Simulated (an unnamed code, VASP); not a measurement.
**SnSb (Stistaite) in two plane-wave programs**

Aim: how closely do two programs agree when they are given the same cell, functional and k mesh? Of the first pair: The cell is taken from a series of runs on this material, whose earlier steps may have relaxed, scaled, displaced or heated it; both programs get it as it stands.

Main program and level: unnamed code; plane waves, with VASP 6.6.1 beside it; PBEsol.

**1. Set-up**

It takes space group R-3m (No. 166, trigonal). The conventional cell has a = 4.299 Å, b = 4.299 Å, c = 10.568 Å, α = 90.00°, β = 90.00°, γ = 120.00°. Sn has 6 Sb at 3.04 Å nearest. Nearest to Sb lie 6 Sn at 3.04 Å. Farther neighbours are not listed.

As a file:

```
Sn Sb
1.0
     2.14958    1.24106    3.52251
    -2.14958    1.24106    3.52251
     0.00000   -2.48212    3.52251
Sn Sb
1 1
Cartesian
  0.0000 0.0000 0.0000
  0.0000 0.0000 5.2838
```

**2. VASP: relaxation of cell and atoms, PBEsol, pair 1**

The relaxed volume is the usual yardstick between codes: in a stiff, nearly cubic crystal its relative difference is about their pressure difference at one cell divided by the bulk modulus.

Lines of VASP's logs that name or quote its potential files are left out.

INCAR reads:

```
SYSTEM = SnSb
PREC = Accurate
ENCUT = 500
EDIFF = 1E-07
NELM = 120
ISMEAR = 1
SIGMA = 0.2
LREAL = .FALSE.
ALGO = Normal
GGA = PS
NBANDS = 15
LORBIT = 11
LWAVE = .FALSE.
LCHARG = .FALSE.
ISIF = 3
IBRION = 2
NSW = 80
EDIFFG = -0.005
LASPH = .TRUE.
GGA_COMPAT = .FALSE.
NELMIN = 4
```

POSCAR reads:

```
SnSb
1.0
    2.1495810000      1.2410610000      3.5225120000
   -2.1495810000      1.2410610000      3.5225120000
    0.0000000000     -2.4821220000      3.5225120000
Sn Sb
1 1
Direct
    0.0000000000      0.0000000000      0.0000000000
    0.5000000000      0.5000000000      0.5000000000
```

KPOINTS reads:

```
Automatic mesh
0
Gamma
9 9 9
0 0 0
```

The projector-augmented-wave data sets are Sn_d and Sb (PBE family, release 64).

Launch:

```sh
$ mpirun -np 1 vasp_std
```

Numbers of over 12 decimals in the logs are rounded to 6 here.

What it wrote:

```text
[banner, memory and clock lines left out]
running    1 mpi-ranks, on    1 nodes
 distrk:  each k-point on    1 cores,    1 groups
 distr:  one band on    1 cores,    1 groups

 POSCAR found type information on POSCAR SnSb
 POSCAR found :  2 types and       2 ions
|                                                                             |
|               ----> ADVICE to this user running VASP <----                  |
|                                                                             |
|     You enforced a specific xc type in the INCAR file but a different       |
|     [... a line on the potential file left out ...]
|     I HOPE YOU KNOW WHAT YOU ARE DOING!                                     |
|                                                                             |

 LDA part: xc-table for (Slater+PW92), standard interpolation
 POSCAR, INCAR and KPOINTS ok, starting setup
 FFT: planning ... GRIDC
 FFT: planning ... GRID_SOFT
 FFT: planning ... GRID
 WAVECAR not read
 entering main loop
       N       E                     dE             d eps       ncg     rms          rms(c)
DAV:   1     0.113284838849E+03    0.11328E+03   -0.86387E+03  2558   0.139E+03
DAV:   2    -0.139510865608E+00   -0.11342E+03   -0.11106E+03  2935   0.352E+02
DAV:   3    -0.865271911940E+01   -0.85132E+01   -0.84557E+01  3138   0.865E+01
DAV:   4    -0.886333848539E+01   -0.21062E+00   -0.21055E+00  3049   0.151E+01
DAV:   5    -0.887183971304E+01   -0.85012E-02   -0.85011E-02  3748   0.276E+00    0.268E+00
DAV:   6    -0.884688440277E+01    0.24955E-01   -0.46939E-02  3402   0.293E+00    0.154E+00
DAV:   7    -0.884292367648E+01    0.39607E-02   -0.14651E-02  3439   0.148E+00    0.386E-01
DAV:   8    -0.884247631942E+01    0.44736E-03   -0.15634E-03  3371   0.459E-01    0.578E-02
DAV:   9    -0.884249138794E+01   -0.15069E-04   -0.93132E-05  3194   0.758E-02    0.226E-02
DAV:  10    -0.884249273607E+01   -0.13481E-05   -0.97265E-06  3306   0.392E-02    0.570E-03
DAV:  11    -0.884249308576E+01   -0.34969E-06   -0.67016E-07  3343   0.859E-03    0.279E-03
DAV:  12    -0.884249273401E+01    0.35175E-06   -0.96070E-08  2304   0.472E-03    0.762E-04
DAV:  13    -0.884249279320E+01   -0.59185E-07   -0.19463E-08  1989   0.121E-03
   1 F= -.88424928E+01 E0= -.88412748E+01  d E =-.884249E+01
[...]
2 F= -.88424977E+01 E0= -.88412748E+01  d E =-.495572E-05
[...]
3 F= -.88424977E+01 E0= -.88412742E+01  d E =-.493458E-05
[...]
4 F= -.88425033E+01 E0= -.88412797E+01  d E =-.557041E-05
 ZBRENT: can't locate minimum, use default step
 trial-energy change:   -0.000006  1 .order   -0.000006   -0.000006   -0.000005
 step:   3.9599(harm=  6.6612)  dis= 0.00000  next Energy=    -8.842519 (dE=-0.215E-04)
 bond charge predicted
       N       E                     dE             d eps       ncg     rms          rms(c)
DAV:   1    -0.884268937093E+01   -0.18608E-03   -0.67914E-03  2921   0.642E-01    0.787E-02
DAV:   2    -0.884258293529E+01    0.10644E-03   -0.30237E-04  3079   0.261E-01    0.496E-02
DAV:   3    -0.884251178731E+01    0.71148E-04   -0.92970E-05  3352   0.220E-01    0.347E-03
DAV:   4    -0.884251252962E+01   -0.74231E-06   -0.14727E-05  2853   0.430E-02    0.300E-03
DAV:   5    -0.884251251918E+01    0.10435E-07   -0.75894E-07  3382   0.142E-02
   5 F= -.88425125E+01 E0= -.88412888E+01  d E =-.147914E-04
 curvature:  -4.50 expect dE=-0.181E-04 dE for cont linesearch -0.141E-05
 trial: gam=-0.07580 g(F)=  0.443E-59 g(S)=  0.402E-05 ort = 0.189E-05 (trialstep = 0.158E+01)
 search vector abs. value=  0.380E-05
 reached required accuracy - stopping structural energy minimisation
```

Parts of OUTCAR (step 2):

```text
ion  position               nearest neighbor table
   1  0.000  0.000  0.000-   2 3.04   2 3.04   2 3.04   2 3.04   2 3.04   2 3.04
   2  0.500  0.500  0.500-   1 3.04   1 3.04   1 3.04   1 3.04   1 3.04   1 3.04

  LATTYP: Found a trigonal (rhomboedric) cell.
 ALAT       =     4.3091787700
 COS(alpha) =     0.5023218178

 Subroutine GETGRP returns: Found 12 space group operations
 (whereof 12 operations were pure point group operations)

The static configuration has the point symmetry D_3d.

 Found     85 irreducible k-points:

   k-points           NKPTS =     85   k-points in BZ     NKDIM =     85   number of bands    NBANDS=     15

   dimension x,y,z NGX =    32 NGY =   32 NGZ =   32
   dimension x,y,z NGXF=    64 NGYF=   64 NGZF=   64

   ENCUT  =  500.0 eV  36.75 Ry    6.06 a.u.   7.86  7.86  7.86*2*pi/ulx,y,z

   NELECT =      19.0000    total number of electrons

 k-points in reciprocal lattice and weights: Automatic mesh
   0.00000000  0.00000000  0.00000000       0.001
   0.11111111  0.00000000  0.00000000       0.008
   0.22222222 -0.00000000  0.00000000       0.008
   0.33333333  0.00000000  0.00000000       0.008
   0.44444444 -0.00000000  0.00000000       0.008
   0.11111111  0.11111111  0.00000000       0.008
   0.22222222  0.11111111  0.00000000       0.016
   0.33333333  0.11111111  0.00000000       0.016
   0.44444444  0.11111111  0.00000000       0.016
[...]
0.44444444  0.44444444  0.44444444       0.003
  -0.44444444  0.44444444  0.44444444       0.008

 average (electrostatic) potential at core
       1 -99.3565       2 -84.9188

 E-fermi :   7.3665

 k-point     1 :       0.0000    0.0000    0.0000
  band No.  band energies     occupation
    ...
      6      -4.4882      2.00000
      7       5.1145      2.00000
      8       6.5931      2.00000
      9       6.5993      2.00000
     10       6.5993      2.00000
     11      12.0195      0.00000
     12      12.0195      0.00000
     13      12.0214      0.00000
     14      12.7770      0.00000
     15      12.7839      0.00000

 k-point     2 :       0.1111    0.0000    0.0000
  band No.  band energies     occupation
    ...
      6      -4.3459      2.00000
      7       4.0336      2.00000
      8       6.6125      2.00000
      9       6.6177      2.00000
     10       7.3609      1.04742
     11      11.3378     -0.00000
     12      11.3386     -0.00000
     13      11.4953      0.00000
     14      12.6102      0.00000
     15      13.0590      0.00000

 k-point     3 :       0.2222   -0.0000    0.0000
  band No.  band energies     occupation
    ...
      5     -13.9213      2.00000
      6      -3.9236      2.00000
      7       2.3853      2.00000
      8       6.6945      2.00002
      9       6.6990      2.00003
     10       8.0584     -0.00001
     11      10.1815     -0.00000
     12      10.1816     -0.00000
     13      10.5770     -0.00000
     14      13.0152      0.00000
    ...

  Total       -0.0057961     -0.0057961     -0.0099778     -0.0000000      0.0000000      0.0000000
  in kB       -0.1645841     -0.1645841     -0.2833254     -0.0000000      0.0000000      0.0000000
  external PRESSURE =      -0.2041645 kB  Pullay stress =       0.0000000 kB

  energy-cutoff  :      500.00
  volume of cell :       56.42
      direct lattice vectors                 reciprocal lattice vectors
     2.152228232  1.242589380  3.516346956     0.232317369  0.134128514  0.094795348
    -2.152228232  1.242589380  3.516346956    -0.232317369  0.134128514  0.094795348
    -0.000000000 -2.485178759  3.516346956     0.000000000 -0.268257027  0.094795348

 POSITION                                       TOTAL-FORCE (eV/Angst)
 -----------------------------------------------------------------------------------
     -0.00000     -0.00000      0.00000         0.000000      0.000000      0.000000
     -0.00000      0.00000      5.27452        -0.000000     -0.000000     -0.000000
 -----------------------------------------------------------------------------------
    total drift:                               -0.000000     -0.000000     -0.000000

  FREE ENERGIE OF THE ION-ELECTRON SYSTEM (eV)
  ---------------------------------------------------
  free  energy   TOTEN  =        -8.8425125192 eV

  energy  without entropy=       -8.8388413178  energy(sigma->0) =       -8.84128879

 reached required accuracy - stopping structural energy minimisation

 total charge
# of ion       s       p       d       tot
------------------------------------------
    1        1.234   0.978   9.992  12.203
    2        1.185   1.205   0.032   2.422
--------------------------------------------------
tot          2.418   2.183  10.024  14.625

[... 3 further parts left out ...]
```

This run has no spin polarisation. Its electron count is odd, so without a moment it is a metal by construction.

**3. The unnamed code: relaxation of cell and atoms, PBEsol, pair 1**

The unnamed code runs on its default PAW (the set named soft_2) files.

The same cell, functional, mesh and smearing now go to the unnamed code, which takes its cutoff from its data sets.

input.yaml reads:

```yaml
crystal:
  lattice:
    - [2.1495808409, 1.2410610772, 3.5225121168]
    - [-2.1495808409, 1.2410610772, 3.5225121168]
    - [0.0, -2.4821221543, 3.5225121169]
  atoms:
    - { symbol: Sn, position: [0.0, 0.0, 0.0] }
    - { symbol: Sb, position: [0.5, 0.5, 0.5] }
kpoints:
  mp_grid: { grid: [9, 9, 9] }
hamiltonian:
  xc: pbesol
scf:
  occupations: { method: methfessel_paxton, width: 0.2 }
output:
  forces: true
  stress: true
  eigenvalues: true
relax:
  adjacent_minimum: "off"
  f_tol: 0.001
  max_steps: 60
  cell: { stress_tol: 0.01 }
```

Launch:

```sh
$ dft run input.yaml --threads 4 --pin off --max-ram 10240MiB --backend cpu --events-out ev --progress --plain --runs-dir out
```

What it wrote:

```text
Engine: dft, aarch64-unknown-linux-gnu
Pseudopotentials: kind: paw
Pseudopotential: Sn, paw, valence charge 14, recommended cutoff 420 eV (normal), Sn.paw
Pseudopotential: Sb, paw, valence charge 15, recommended cutoff 420 eV (normal), Sb.paw
Functional definition: PBEsol
  exchange = pbesol_x
  correlation = pbesol_c
Crystal: 2 atoms, lattice volume = 56.383 Å³
Basis set: ecut = 420 eV, 1067 PW (Γ), exchange–correlation on 60×60×60 points (8 copies of the dense FFT grid, shifted against one another)
Bands: 19, of which v1, the nominal top of the filled ones, is band 15 counted from 1 (14 counted from 0)
Symmetry: 12 space group operations
Space group: R-3m (ITA 166), of the structure as read, at distance tolerance 3.8e-5 Å
k-points: 85 of 729
Non-local potential: Sn, projectors of the file, l = 0: 2, l = 1: 2, l = 2: 2, l = 3: 2
Non-local potential: Sb, projectors of the file, l = 0: 2, l = 1: 2, l = 2: 2, l = 3: 2
PAW form: soft (Blöchl's): semilocal exchange-correlation on the pseudo side does not see the compensation charge
PAW frozen core: Sn, regenerated for the run's functional, and the local potential with it (the file was generated under x = pbe(κ = 0.804, μ = 0.219515), c = pbe(β = 0.066725))
PAW frozen core: Sb, regenerated for the run's functional, and the local potential with it (the file was generated under x = pbe(κ = 0.804, μ = 0.219515), c = pbe(β = 0.066725))
PAW one-centre angular grid: Sn, 590 points (default); XC on 64 Gauss nodes
PAW one-centre angular grid: Sb, 590 points (default); XC on 64 Gauss nodes
Initial density: superposition of atomic densities (neutral atoms: chi_scale 0, normalization atom), corrected by the library's trained network
Initial wavefunctions: pseudopotential atomic-orbital guess
Functional: x = pbesol(κ = 0.804, μ = 0.123457), c = pbesol(β = 0.046)
SCF iter   1: F=—  HF=-12357.893463 eV  |F-HF|=—  |Δ(HF+E_count)|=         —  Δρ=2.45e-3  dr2=3.12e-3  ethr=1.77e-3  ⟨swp⟩=5.7  Hψ=7830  notcnv=0
preconditioner: auto → Kerker (q_TF=auto, 2.442 Å⁻¹)  [metal: Δε(μ)=0.018 eV  Ē_g=17.638 eV  σ=0.200 eV  W_gap=0.08  n_scr=14 (ndim 8)  ℏωp=21.6 eV  f_vac=0.000  D(μ)=1.57/eV (n_scr^D=14)]
SCF iter   2: F=—  HF=-12357.890573 eV  |F-HF|=—  |Δ(HF+E_count)|=   2.89e-3  S|Δr|=    0.00e0  Δρ=1.69e-3  dr2=1.61e-3  ethr=1.08e-5  ⟨swp⟩=2.4  Hψ=3271  notcnv=0
SCF iter   3: F=—  HF=-12357.890265 eV  |F-HF|=—  |Δ(HF+E_count)|=   3.09e-4  S|Δr|=    0.00e0  Δρ=1.04e-3  dr2=3.16e-4  ethr=5.56e-6  ⟨swp⟩=2.0  Hψ=2852  notcnv=0
SCF iter   4: F=—  HF=-12357.890026 eV  |F-HF|=—  |Δ(HF+E_count)|=   2.39e-4  S|Δr|=    0.00e0  Δρ=2.63e-4  dr2=5.39e-5  ethr=1.09e-6  ⟨swp⟩=2.0  Hψ=2852  notcnv=0
SCF iter   5: F=—  HF=-12357.890020 eV  |F-HF|=—  |Δ(HF+E_count)|=   5.56e-6  S|Δr|=    0.00e0  Δρ=1.81e-4  dr2=1.92e-5  ethr=1.86e-7  ⟨swp⟩=1.2  Hψ=1814  notcnv=0
SCF iter   6: F=—  HF=-12357.890014 eV  |F-HF|=—  |Δ(HF+E_count)|=   6.48e-6  S|Δr|=    0.00e0  Δρ=4.27e-5  dr2=1.15e-6  ethr=6.62e-8  ⟨swp⟩=2.1  Hψ=2431  notcnv=0
SCF iter   7: F=—  HF=-12357.890014 eV  |F-HF|=—  |Δ(HF+E_count)|=   2.71e-7  S|Δr|=    0.00e0  Δρ=2.14e-5  dr2=1.70e-7  ethr=3.97e-9  ⟨swp⟩=2.0  Hψ=2007  notcnv=0
SCF iter   8: F=-12357.890013 eV  HF=-12357.890013 eV  |F-HF|=2.87e-9  |Δ(HF+E_count)|=   1.02e-7  S|Δr|=    0.00e0  Δρ=2.55e-6  dr2=2.42e-9  ethr=3.45e-10  ⟨swp⟩=5.6  Hψ=7667  notcnv=0
SCF 1 converged in 8 iterations: F = -12357.890013 eV  dr2 = 2.42e-9
  greatest PAW one-centre occupation: 0.996 electrons in one spin orbital (limit 2), on the Sb atom at site 1 (counted from 0), in its partial waves of l = 2
relax step   1: F+E_penalty+E_count = -12357.89001347 eV  Δ(F+E_penalty+E_count) = +0.000e0 eV  max|allowed force component| = 5.049e-29 eV/Å  Δτ_max = 0.0000 Å  P = -0.013 GPa  Ω = 56.383 Å³  (8 SCF iters, dr2 threshold 1.00e-7 eV, accepted)
[...]
relax step   2: F+E_penalty+E_count = -12357.89002817 eV  Δ(F+E_penalty+E_count) = -1.470e-5 eV  max|allowed force component| = 8.809e-30 eV/Å  Δτ_max = 0.0000 Å  P = +0.008 GPa  Ω = 56.364 Å³  energy of the carried Pulay correction = +4.438e-6 eV  (3 SCF iters, dr2 threshold 5.10e-9 eV, accepted)
[...]
relax step   3: F+E_penalty+E_count = -12357.89003755 eV  Δ(F+E_penalty+E_count) = -9.372e-6 eV  max|allowed force component| = 1.008e-28 eV/Å  Δτ_max = 0.0000 Å  P = +0.004 GPa  Ω = 56.367 Å³  energy of the carried Pulay correction = +3.739e-6 eV  (5 SCF iters, dr2 threshold 9.15e-10 eV, accepted)
[...]
relax step   4: F+E_penalty+E_count = -12357.89003416 eV  Δ(F+E_penalty+E_count) = +3.384e-6 eV  max|allowed force component| = 3.368e-29 eV/Å  Δτ_max = 0.0000 Å  P = +0.004 GPa  Ω = 56.367 Å³  stress off target by 5.00e-3 GPa  SCF on the basis re-selected at this cell (its energy is not comparable with the rows above)  (6 SCF iters)
basis re-selected at this cell: Δ(F+E_penalty+E_count) = +3.384e-6 eV, ΔP = -0.000 GPa vs the last step (what re-selecting the basis moved, of the pressure what is left beyond the Pulay correction that the steps carried, after the strain that the cell walked since its last selection, with what the two solves' SCF thresholds leave and, on support functions, any second-order correction that the steps lacked; it is no m [...]
SCF converged after 6 iterations
Stability not checked: this state was not tested for a lower state beside it, because cold or Methfessel-Paxton smearing, or corrected tetrahedra, fill the levels in a way that the test cannot read (fill_not_monotonic; see scf.lower_state_search)
Free energy (F): -12357.890034 eV
Harris-Foulkes:  -12357.890034 eV  (|F-HF|=0.00e0)
Internal energy: -12357.886424 eV  (E = F + TS)
E sigma→0 (E₀):  -12357.889132 eV
Entropy (-TS):   -0.003610 eV (-1.805 meV/atom)
Fermi energy:    10.206771 eV
--- Per-component energies (eV) ---
  E_band       = -247.933059
  E_kinetic    = 394.960135
  E_local      = -2427.528645  (includes V_loc(G=0)·N_el)
  E_nonlocal   = 333.932342
  E_hartree    = 1247.001404
  E_xc         = -517.074522
  E_vxc        = -194.002397  (∫ρ·V_xc dr)
  E_paw        = -8565.047277  (= ΣΔE_a)
  E_vpaw       = -849.297307  (= ΣTr[D̂ρ^β])
  E_aug_tail   = -0.000002  (compensation charges beyond the density's cutoff)
  E_ewald      = -2824.746558
  E_core_change = 0.616697  (= ΣΔE_core)
  E_smearing   = -0.003610  (= −TS)
  E_closure    = -0.000000  (closes the sum)
  Σ components = -12357.890034   (vs F -12357.890034, Δ=0.00e0)
--- Forces (eV/Å), atoms counted from 1 ---
  atom   1  Sn     0.00000000     0.00000000     0.00000000
  atom   2  Sb    -0.00000000     0.00000000    -0.00000000
  max |Σ_I F_I| component: 6.73e-29 eV/Å
--- Stress (GPa, compression-positive) ---
        0.004998      -0.000000       0.000000
       -0.000000       0.004998      -0.000000
        0.000000      -0.000000       0.002803
  P = ⅓ Tr σ = 0.0043 GPa (0.043 kbar)
--- Band table (eV; the first three rows and the last of 85) ---
  k-point 0: bands = [... 11 lower, 7.9462, 9.4350, 9.4369, 9.4369, 14.8643, 14.8643, 14.8649, 15.6534]
  k-point 1: bands = [... 11 lower, 6.8676, 9.4538, 9.4554, 10.1977, 14.1848, 14.1851, 14.3402, 15.4702]
  k-point 2: bands = [... 11 lower, 5.2208, 9.5355, 9.5369, 10.8961, 13.0271, 13.0272, 13.4210, 15.8705]
  k-point 84: bands = [... 11 lower, 2.2080, 8.5068, 9.4918, 10.3433, 11.8696, 12.4863, 13.6973, 18.5235]
--- Relaxed structure (3 steps of the walk, 3 accepted, 1 SCFs on fresh bases) ---
  F+E_penalty+E_count = -12357.89003416 eV   max|allowed force component| = 3.368e-29 eV/Å   (the final SCF, on the basis selected at the relaxed cell)
  cell:  # Å, volume = 56.3668 Å³
    - [2.151760, 1.242319, 3.514352]
    - [-2.151760, 1.242319, 3.514352]
    - [0, -2.484638, 3.514352]
  atoms:
    - { symbol: Sn, position: [0, 0, 0] }
    - { symbol: Sb, position: [0.500000, 0.500000, 0.5] }
```

The job ended after 5.4 s (4 threads of Arm Neoverse V1, shared host; peak memory 0.43 GiB).

**4. Differences**

Known differences besides the potentials themselves: the data sets hold 29 valence electrons in the unnamed code (on its default PAW (the set named soft_2) files) and 19 in VASP; the cutoff is 420 eV in the unnamed code and 500 eV in VASP; the unnamed code makes its cores anew for this functional, VASP keeps those of its PBE data sets; the unnamed code adds a Pulay correction to the stress that steers its cell, VASP none. Total energies have different zeros and are not compared.

Both answers:

| quantity | unnamed code | VASP | difference |
| --- | --- | --- | --- |
| volume (Å³) | 56.37 | 56.42 | -0.10 % |
| edge a after relaxation, in the typed setting (Å) | 4.304 | 4.306 | -0.04 % |

(Continued in part 2 of 2.)

[Lines on the potential files, build, host, timing and source positions are cut from VASP's logs without a mark.]

[Logs are printed without paths, hosts, clocks, repeated set-up lines and the standing remarks that a program may print on its own settings, such as how far it seeks lower states.]

[Hosts, paths, dates, database ids (printed as entryN), source tags and the programs' standing remarks are cut or masked in the printed files.]

[VASP runs that did not converge can be left out without a line of their own.]
